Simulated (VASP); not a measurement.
Input of a VASP 6.6.1 run:

File INCAR:

```
SYSTEM = Al15CoN16
  PREC = Accurate
  ENCUT = 450
  EDIFF = 1E-5
  ISMEAR = 0
  SIGMA = 0.03
  LREAL = Auto
  LASPH = .TRUE.
  NELM = 120
  ALGO = Normal
  ISIF = 2
  LWAVE = .FALSE.
  LCHARG = .FALSE.
  LMAXMIX = 4
  LDAU = .TRUE.
  LDAUTYPE = 2
  LDAUL = 2 -1 -1
  LDAUU = 4 0 0
  LDAUJ = 0 0 0
  LDAUPRINT = 1
  GGA = PS
  LORBIT = 11
  KPAR = 4
```

The input KPOINTS:

```
Automatic mesh
0
G
  3 3 2
  0 0 0
```

Contents of POSCAR:

```
Al15CoN16
1.0
    6.2200008610      0.0000000000      0.0000000000
   -3.1100004305      5.3866787572      0.0000000000
    0.0000000000      0.0000000000      9.9600000000
Co Al N
1 15 16
Direct
    0.3333333333      0.1666666667      0.0000000000
    0.3333333333      0.1666666667      0.5000000000
    0.3333333333      0.6666666667      0.0000000000
    0.3333333333      0.6666666667      0.5000000000
    0.8333333333      0.1666666667      0.0000000000
    0.8333333333      0.1666666667      0.5000000000
    0.8333333333      0.6666666667      0.0000000000
    0.8333333333      0.6666666667      0.5000000000
    0.1666666667      0.3333333333      0.2500000000
    0.1666666667      0.3333333333      0.7500000000
    0.1666666667      0.8333333333      0.2500000000
    0.1666666667      0.8333333333      0.7500000000
    0.6666666667      0.3333333333      0.2500000000
    0.6666666667      0.3333333333      0.7500000000
    0.6666666667      0.8333333333      0.2500000000
    0.6666666667      0.8333333333      0.7500000000
    0.3333333333      0.1666666667      0.1910000000
    0.3333333333      0.1666666667      0.6910000000
    0.3333333333      0.6666666667      0.1910000000
    0.3333333333      0.6666666667      0.6910000000
    0.8333333333      0.1666666667      0.1910000000
    0.8333333333      0.1666666667      0.6910000000
    0.8333333333      0.6666666667      0.1910000000
    0.8333333333      0.6666666667      0.6910000000
    0.1666666667      0.3333333333      0.4410000000
    0.1666666667      0.3333333333      0.9410000000
    0.1666666667      0.8333333333      0.4410000000
    0.1666666667      0.8333333333      0.9410000000
    0.6666666667      0.3333333333      0.4410000000
    0.6666666667      0.3333333333      0.9410000000
    0.6666666667      0.8333333333      0.4410000000
    0.6666666667      0.8333333333      0.9410000000
```

Potentials or basis: VASP PAW PBE potentials, release 64 (Co, Al, N).

Command:

```sh
$ cat potpaw_PBE.64/Co/POTCAR potpaw_PBE.64/Al/POTCAR potpaw_PBE.64/N/POTCAR > POTCAR
$ mpirun -np 4 vasp_std > vasp.out
```

**Question.** What does it give for the band gap on the k mesh?

**Answer.** None (metal or under the smearing width).

**Question.** What does it give for the largest force?

**Answer.** 0.374 eV/Å.

Forces in eV/Å, atoms in the order of the input:
```
Co   0.000  0.000 -0.254
Al   0.000  0.000  0.082
Al   0.241  0.139  0.241
Al   0.046  0.027 -0.029
Al   0.000 -0.279  0.241
Al   0.000 -0.053 -0.029
Al  -0.241  0.139  0.241
Al  -0.046  0.027 -0.029
Al  -0.170  0.098 -0.266
Al   0.051 -0.030 -0.027
Al   0.000 -0.196 -0.266
Al   0.000  0.059 -0.027
Al   0.170  0.098 -0.266
Al  -0.051 -0.030 -0.027
Al   0.000  0.000 -0.115
Al   0.000  0.000  0.144
N    0.000  0.000 -0.183
N    0.000  0.000 -0.035
N   -0.039 -0.022  0.074
N   -0.003 -0.002 -0.047
N    0.000  0.045  0.074
N    0.000  0.003 -0.047
N    0.039 -0.022  0.074
N    0.003 -0.002 -0.047
N    0.064 -0.037  0.000
N   -0.271  0.156  0.204
N    0.000  0.073  0.000
N    0.000 -0.313  0.204
N   -0.064 -0.037  0.000
N    0.271  0.156  0.204
N    0.000  0.000  0.052
N    0.000  0.000 -0.142
```

Caveat: the k mesh is coarse (spacing up to 0.39 Å⁻¹), so the values aren't converged; the PAW data sets were made with another functional, which shifts forces and pressure a little; the run has no spin polarisation; U without spin polarisation on a metal has little footing. Spin polarisation is off, so any magnetic state and its effect on volume and gap are missing.

The PBEsol+U single point behind this (32 atoms in its input) needed 85 s of wall time on 4 MPI ranks of Intel Xeon Platinum 8488C (Sapphire Rapids). The host was shared with other jobs.
